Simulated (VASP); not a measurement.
# Tl4BrCl3 (Pmmm) in VASP: single point with PBEsol

Aim: the single point of Tl4BrCl3 with PBEsol.

All numbers are computed with VASP 6.6.1; they aren't measurements. Logs are shortened: lines on timing, memory, paths and dates and some standing lists are left out, and cuts for length are marked.

**1. The cell of the first run**

Symmetry: Pmmm, No. 47, orthorhombic system. The conventional cell has a = 3.944 Å, b = 5.575 Å, c = 11.139 Å, α = 90.00°, β = 90.00°, γ = 90.00°. Tl (site symmetry mmm) has 8 Cl at 3.40 to 3.41 Å and 6 Tl at 3.91 to 3.94 Å within 4.5 Å. Within 4.4 Å of Tl (site symmetry mm2) lie 6 Cl at 3.37 to 3.41 Å and 2 Br at 3.45 Å and 6 Tl at 3.91 to 3.97 Å. Tl (site symmetry mmm) has 4 Br at 3.41 Å and 4 Cl at 3.42 Å and 6 Tl at 3.94 to 3.97 Å within 4.5 Å. Within 4.5 Å of Br (site symmetry mmm) lie 8 Tl at 3.41 to 3.45 Å and 2 Br at 3.94 Å and 4 Cl at 3.95 Å. Cl (site symmetry mm2) has 8 Tl at 3.40 to 3.42 Å and 4 Cl at 3.93 to 3.94 Å and 2 Br at 3.95 Å within 4.5 Å. Cl (site symmetry mmm) has 8 Tl at 3.37 to 3.41 Å and 6 Cl at 3.93 to 3.94 Å within 4.4 Å.

**2. Single point, PBEsol**

Contents of INCAR:

```
SYSTEM = Tl4BrCl3
PREC = Accurate
ENCUT = 520
EDIFF = 1E-6
ISMEAR = 0
SIGMA = 0.1
LREAL = Auto
LASPH = .TRUE.
NELM = 100
ALGO = Normal
ISIF = 2
LWAVE = .FALSE.
LCHARG = .FALSE.
GGA = PS
NBANDS = 94
ISYM = 0
```

Contents of KPOINTS:

```
Automatic mesh
0
Gamma
  2 2 1
  0.5 0.5 0
```

Contents of POSCAR:

```
Tl4BrCl3
1.0
    3.9441000000     -5.5749980000      0.0000000000
    3.9441000000      5.5749980000      0.0000000000
    0.0000000000      0.0000000000     11.1385520000
Tl Br Cl
8 2 6
Direct
    0.0000000000      0.0000000000      0.5000000000
    0.5000000000      0.5000000000      0.5000000000
    0.7500000000      0.2500000000      0.7457200000
    0.2500000000      0.7500000000      0.7457200000
    0.0000000000      0.0000000000      0.0000000000
    0.5000000000      0.5000000000      0.0000000000
    0.7500000000      0.2500000000      0.2542800000
    0.2500000000      0.7500000000      0.2542800000
    0.0000000000      0.5000000000      0.0000000000
    0.5000000000      0.0000000000      0.0000000000
    0.2500000000      0.2500000000      0.2509240000
    0.7500000000      0.7500000000      0.2509240000
    0.0000000000      0.5000000000      0.5000000000
    0.5000000000      0.0000000000      0.5000000000
    0.2500000000      0.2500000000      0.7490760000
    0.7500000000      0.7500000000      0.7490760000
```

Potentials or basis: VASP PAW PBE potentials, release 64 (Tl_d, Br, Cl).

On the command line:

```
$ cat potpaw_PBE.64/Tl_d/POTCAR potpaw_PBE.64/Br/POTCAR potpaw_PBE.64/Cl/POTCAR > POTCAR
$ mpirun -np 1 vasp_std > vasp.out
```

OUTCAR:

```text
SYSTEM = Tl4BrCl3
   PREC = Accurate
   ENCUT = 520
   EDIFF = 1E-6
   ISMEAR = 0
   LREAL = Auto
   LASPH = .TRUE.
   NELM = 100
   ISIF = 2
   GGA = PS
   ISYM = 0

 ion  position               nearest neighbor table
   1  0.000  0.000  0.500-   3 3.91   4 3.91   7 3.91   8 3.91   2 3.94   2 3.94
   2  0.500  0.500  0.500-   3 3.91   4 3.91   7 3.91   8 3.91   1 3.94   1 3.94
   3  0.750  0.250  0.746-  13 3.37  14 3.37   9 3.45  10 3.45   1 3.91   2 3.91   4 3.94   4 3.94
                             6 3.97   5 3.97
   4  0.250  0.750  0.746-  13 3.37  14 3.37   9 3.45  10 3.45   1 3.91   2 3.91   3 3.94   3 3.94
                             6 3.97   5 3.97
   5  0.000  0.000  0.000-   9 3.41  10 3.41   9 3.41  10 3.41   6 3.94   6 3.94   3 3.97   7 3.97
                             8 3.97   4 3.97
   6  0.500  0.500  0.000-   9 3.41  10 3.41  10 3.41   9 3.41   5 3.94   5 3.94   3 3.97   7 3.97
                             8 3.97   4 3.97
   7  0.750  0.250  0.254-  13 3.37  14 3.37   9 3.45  10 3.45   1 3.91   2 3.91   8 3.94   8 3.94
                             5 3.97   6 3.97
   8  0.250  0.750  0.254-  13 3.37  14 3.37   9 3.45  10 3.45   1 3.91   2 3.91   7 3.94   7 3.94
                             5 3.97   6 3.97
   9  0.000  0.500  0.000-   5 3.41   6 3.41   5 3.41   6 3.41   7 3.45   8 3.45   3 3.45   4 3.45

  10  0.500  0.000  0.000-   5 3.41   6 3.41   6 3.41   5 3.41   7 3.45   8 3.45   3 3.45   4 3.45

  11  0.250  0.250  0.251-
  12  0.750  0.750  0.251-
  13  0.000  0.500  0.500-   3 3.37   4 3.37   7 3.37   8 3.37
  14  0.500  0.000  0.500-   3 3.37   4 3.37   7 3.37   8 3.37
  15  0.250  0.250  0.749-
  16  0.750  0.750  0.749-

IMPORTANT INFORMATION: All symmetrisations will be switched off!
NOSYMM: (Re-)initialisation of all symmetry stuff for point group C_1.

----------------------------------------------------------------------------------------

                                     Primitive cell

  volume of cell :     489.8368

  direct lattice vectors                    reciprocal lattice vectors
     3.944100000 -5.574998000  0.000000000     0.126771634 -0.089686131  0.000000000
     3.944100000  5.574998000  0.000000000     0.126771634  0.089686131  0.000000000
     0.000000000  0.000000000 11.138552000     0.000000000  0.000000000  0.089778276

  length of vectors
     6.829094194  6.829094194 11.138552000     0.155288922  0.155288922  0.089778276

  position of ions in fractional coordinates (direct lattice)
     0.000000000  0.000000000  0.500000000
     0.500000000  0.500000000  0.500000000
     0.750000000  0.250000000  0.745720000
     0.250000000  0.750000000  0.745720000
     0.000000000  0.000000000  0.000000000
     0.500000000  0.500000000  0.000000000
[... 8 lines left out ...]
     0.250000000  0.250000000  0.749076000
     0.750000000  0.750000000  0.749076000
[... 85 lines left out ...]
   IALGO  =     38    algorithm
   IMIX   =      4    mixing-type and parameters
     AMIX     =   0.40;   BMIX     =  1.00
     AMIX_MAG =   1.60;   BMIX_MAG =  1.00
  volume/ion in A,a.u.               =      30.61       206.60
  Fermi-wavevector in a.u.,A,eV,Ry     =   1.127451  2.130574 17.294990  1.271146
  Thomas-Fermi vector in A             =   2.264137
   LORBIT       =      0    0 simple, 1 ext, 2 COOP (PROOUT), +10 PAW based schemes
   GGA     = PS    functional components
   LHFCALC =     F    Hartree Fock is set to
   AEXX    =    0.0000 exact exchange contribution
   IVDW    =     0    specifies the selected vdW correction
   LEPSILON=     F    determine dielectric tensor
   LRPA    =     F    only Hartree local field effects (RPA)
 non-spin polarized calculation
 Gauss-broadening in eV      SIGMA  =   0.10
  energy-cutoff  :      520.00
  volume of cell :      489.84
 maximum number of plane-waves:     13203
 NGX is ok and might be reduce to    50
   NGX = 25   NGY = 25   NGZ = 41

 number of electron     160.0000033 magnetization

 Free energy of the ion-electron system (eV)
  ---------------------------------------------------
  ext. energy  EPLUGINS =         0.00000000
  ---------------------------------------------------
  free energy    TOTEN  =       -50.62833658 eV

  energy without entropy =      -50.62833658  energy(sigma->0) =      -50.62833658

 E-fermi :   2.1940     XC(G=0):  -9.0603

 val. band max:        1.7064716937   @ k =  -0.2500   0.2500   0.0000
 cond. band min:       4.7428277480   @ k =  -0.2500   0.2500   0.0000
 fundamental gap:      3.0363560543
 Fermi energy:         2.1939934218

 k-point     1 :       0.2500    0.2500    0.0000
  band No.  band energies     occupation
      1     -11.4473      2.00000
      2     -11.3628      2.00000
      3     -11.3216      2.00000
      4     -11.2898      2.00000
      5     -11.2262      2.00000
      6     -11.2261      2.00000
[... 84 lines left out ...]
     91       6.5916      0.00000
     92       6.6040      0.00000

 k-point     2 :      -0.2500    0.2500    0.0000
  band No.  band energies     occupation
      1     -11.5049      2.00000
      2     -11.3761      2.00000
      3     -11.3105      2.00000
      4     -11.2758      2.00000
      5     -11.2487      2.00000
      6     -11.2345      2.00000
[... 84 lines left out ...]
     91       6.4193      0.00000
     92       6.8506      0.00000
 [bands above 92 left out]

------------------------ aborting loop because EDIFF is reached ----------------------------------------

  FORCE on cell =-STRESS in cart. coord.  units (eV):
  Direction    XX          YY          ZZ          XY          YZ          ZX
  --------------------------------------------------------------------------------------
  -------------------------------------------------------------------------------------
  Total       -7.4638656    -10.0692267     -5.8937994      0.0000021      0.0000399     -0.0000021
  in kB      -24.4131053    -32.9348230    -19.2776711      0.0000070      0.0001303     -0.0000067
  external PRESSURE =     -25.5418665 kB  Pullay stress =       0.0000000 kB

 VOLUME and BASIS-vectors are now :
 -----------------------------------------------------------------------------
  energy-cutoff  :      520.00
  volume of cell :      489.84
      direct lattice vectors                 reciprocal lattice vectors
     3.944100000 -5.574998000  0.000000000     0.126771634 -0.089686131  0.000000000
     3.944100000  5.574998000  0.000000000     0.126771634  0.089686131  0.000000000
     0.000000000  0.000000000 11.138552000     0.000000000  0.000000000  0.089778276

 POSITION                                       TOTAL-FORCE (eV/Angst)
 -----------------------------------------------------------------------------------
      0.00000      0.00000      5.56928         0.000000     -0.000001      0.000004
      3.94410      0.00000      5.56928         0.000001      0.000001      0.000002
      3.94410     -2.78750      8.30624         0.000001      0.000000     -0.050374
      3.94410      2.78750      8.30624         0.000001      0.000002     -0.050374
      0.00000      0.00000      0.00000        -0.000000     -0.000002     -0.000003
      3.94410      0.00000      0.00000         0.000002      0.000000     -0.000003
[... 8 lines left out ...]
      1.97205      0.00000      8.34362        -0.000000     -0.000000     -0.040990
      5.91615      0.00000      8.34362        -0.000003     -0.000003     -0.040991
 -----------------------------------------------------------------------------------
    total drift:                               -0.000014      0.000000     -0.000008

  FREE ENERGIE OF THE ION-ELECTRON SYSTEM (eV)
  ---------------------------------------------------
  free  energy   TOTEN  =       -50.6283365811 eV

  energy  without entropy=      -50.6283365811  energy(sigma->0) =      -50.62833658
```

OSZICAR:

```text
N       E                     dE             d eps       ncg     rms          rms(c)
DAV:   1     0.104304019528E+04    0.10430E+04   -0.78248E+04   376   0.152E+03
DAV:   2     0.367942190173E+02   -0.10062E+04   -0.96514E+03   426   0.324E+02
DAV:   3    -0.512926632017E+02   -0.88087E+02   -0.87017E+02   426   0.757E+01
DAV:   4    -0.533977736810E+02   -0.21051E+01   -0.20966E+01   424   0.120E+01
DAV:   5    -0.534459903318E+02   -0.48217E-01   -0.48129E-01   424   0.177E+00    0.801E+00
DAV:   6    -0.508245063776E+02    0.26215E+01   -0.47953E+00   404   0.570E+00    0.491E+00
DAV:   7    -0.506507560460E+02    0.17375E+00   -0.17196E+00   440   0.257E+00    0.302E+00
DAV:   8    -0.506490308860E+02    0.17252E-02   -0.31253E-01   410   0.167E+00    0.791E-01
DAV:   9    -0.506269202771E+02    0.22111E-01   -0.56719E-02   440   0.674E-01    0.285E-01
DAV:  10    -0.506277919240E+02   -0.87165E-03   -0.12331E-02   388   0.230E-01    0.129E-01
DAV:  11    -0.506283558023E+02   -0.56388E-03   -0.13581E-03   472   0.119E-01    0.568E-02
DAV:  12    -0.506284096959E+02   -0.53894E-04   -0.25691E-04   408   0.369E-02    0.681E-02
DAV:  13    -0.506283492780E+02    0.60418E-04   -0.11272E-04   456   0.299E-02    0.287E-02
DAV:  14    -0.506283363749E+02    0.12903E-04   -0.54119E-05   424   0.193E-02    0.106E-02
DAV:  15    -0.506283365811E+02   -0.20623E-06   -0.51242E-06   328   0.596E-03
   1 F= -.50628337E+02 E0= -.50628337E+02  d E =-.134337E-11
```

stdout:

```text
POSCAR found type information on POSCAR TlBrCl
 POSCAR found :  3 types and      16 ions
 scaLAPACK will be used
 -----------------------------------------------------------------------------
|                                                                             |
|                                                                             |
|     You enforced a specific xc type in the INCAR file but a different       |
|     I HOPE YOU KNOW WHAT YOU ARE DOING!                                     |
|                                                                             |
 -----------------------------------------------------------------------------

 LDA part: xc-table for (Slater+PW92), standard interpolation
 POSCAR, INCAR and KPOINTS ok, starting setup
 FFT: planning ... GRIDC
 FFT: planning ... GRID_SOFT
 FFT: planning ... GRID
 WAVECAR not read
 entering main loop
```

Run time: 2.3 min. Hardware: 1 thread of Intel Xeon Platinum 8488C (Sapphire Rapids), shared host; peak memory 0.53 GiB.

Results:

| Property | Result |
| --- | --- |
| Free energy | -50.6283 eV |
| Pressure | -2.6 GPa |
| Largest force | 0.050 eV/Å |
| Band gap on the k mesh | 3.04 eV |

Forces on the atoms (eV/Å):
```
Tl   0.000  0.000  0.000
Tl   0.000  0.000  0.000
Tl   0.000  0.000 -0.050
Tl   0.000  0.000 -0.050
Tl   0.000  0.000  0.000
Tl   0.000  0.000  0.000
Tl   0.000  0.000  0.050
Tl   0.000  0.000  0.050
Br   0.000  0.000  0.000
Br   0.000  0.000  0.000
Cl   0.000  0.000  0.041
Cl   0.000  0.000  0.041
Cl   0.000  0.000  0.000
Cl   0.000  0.000  0.000
Cl   0.000  0.000 -0.041
Cl   0.000  0.000 -0.041
```

Stress tensor (GPa, compression positive):
```
-2.44  0.00  0.00
 0.00 -3.29  0.00
 0.00  0.00 -1.93
```

Caveat: the k points lie up to 0.56 Å⁻¹ apart; the PAW data sets were made with another functional, which shifts forces and pressure a little; spin-orbit coupling is left out, which moves the levels of the heavy elements; a shifted mesh leaves out Γ, where band edges can lie.
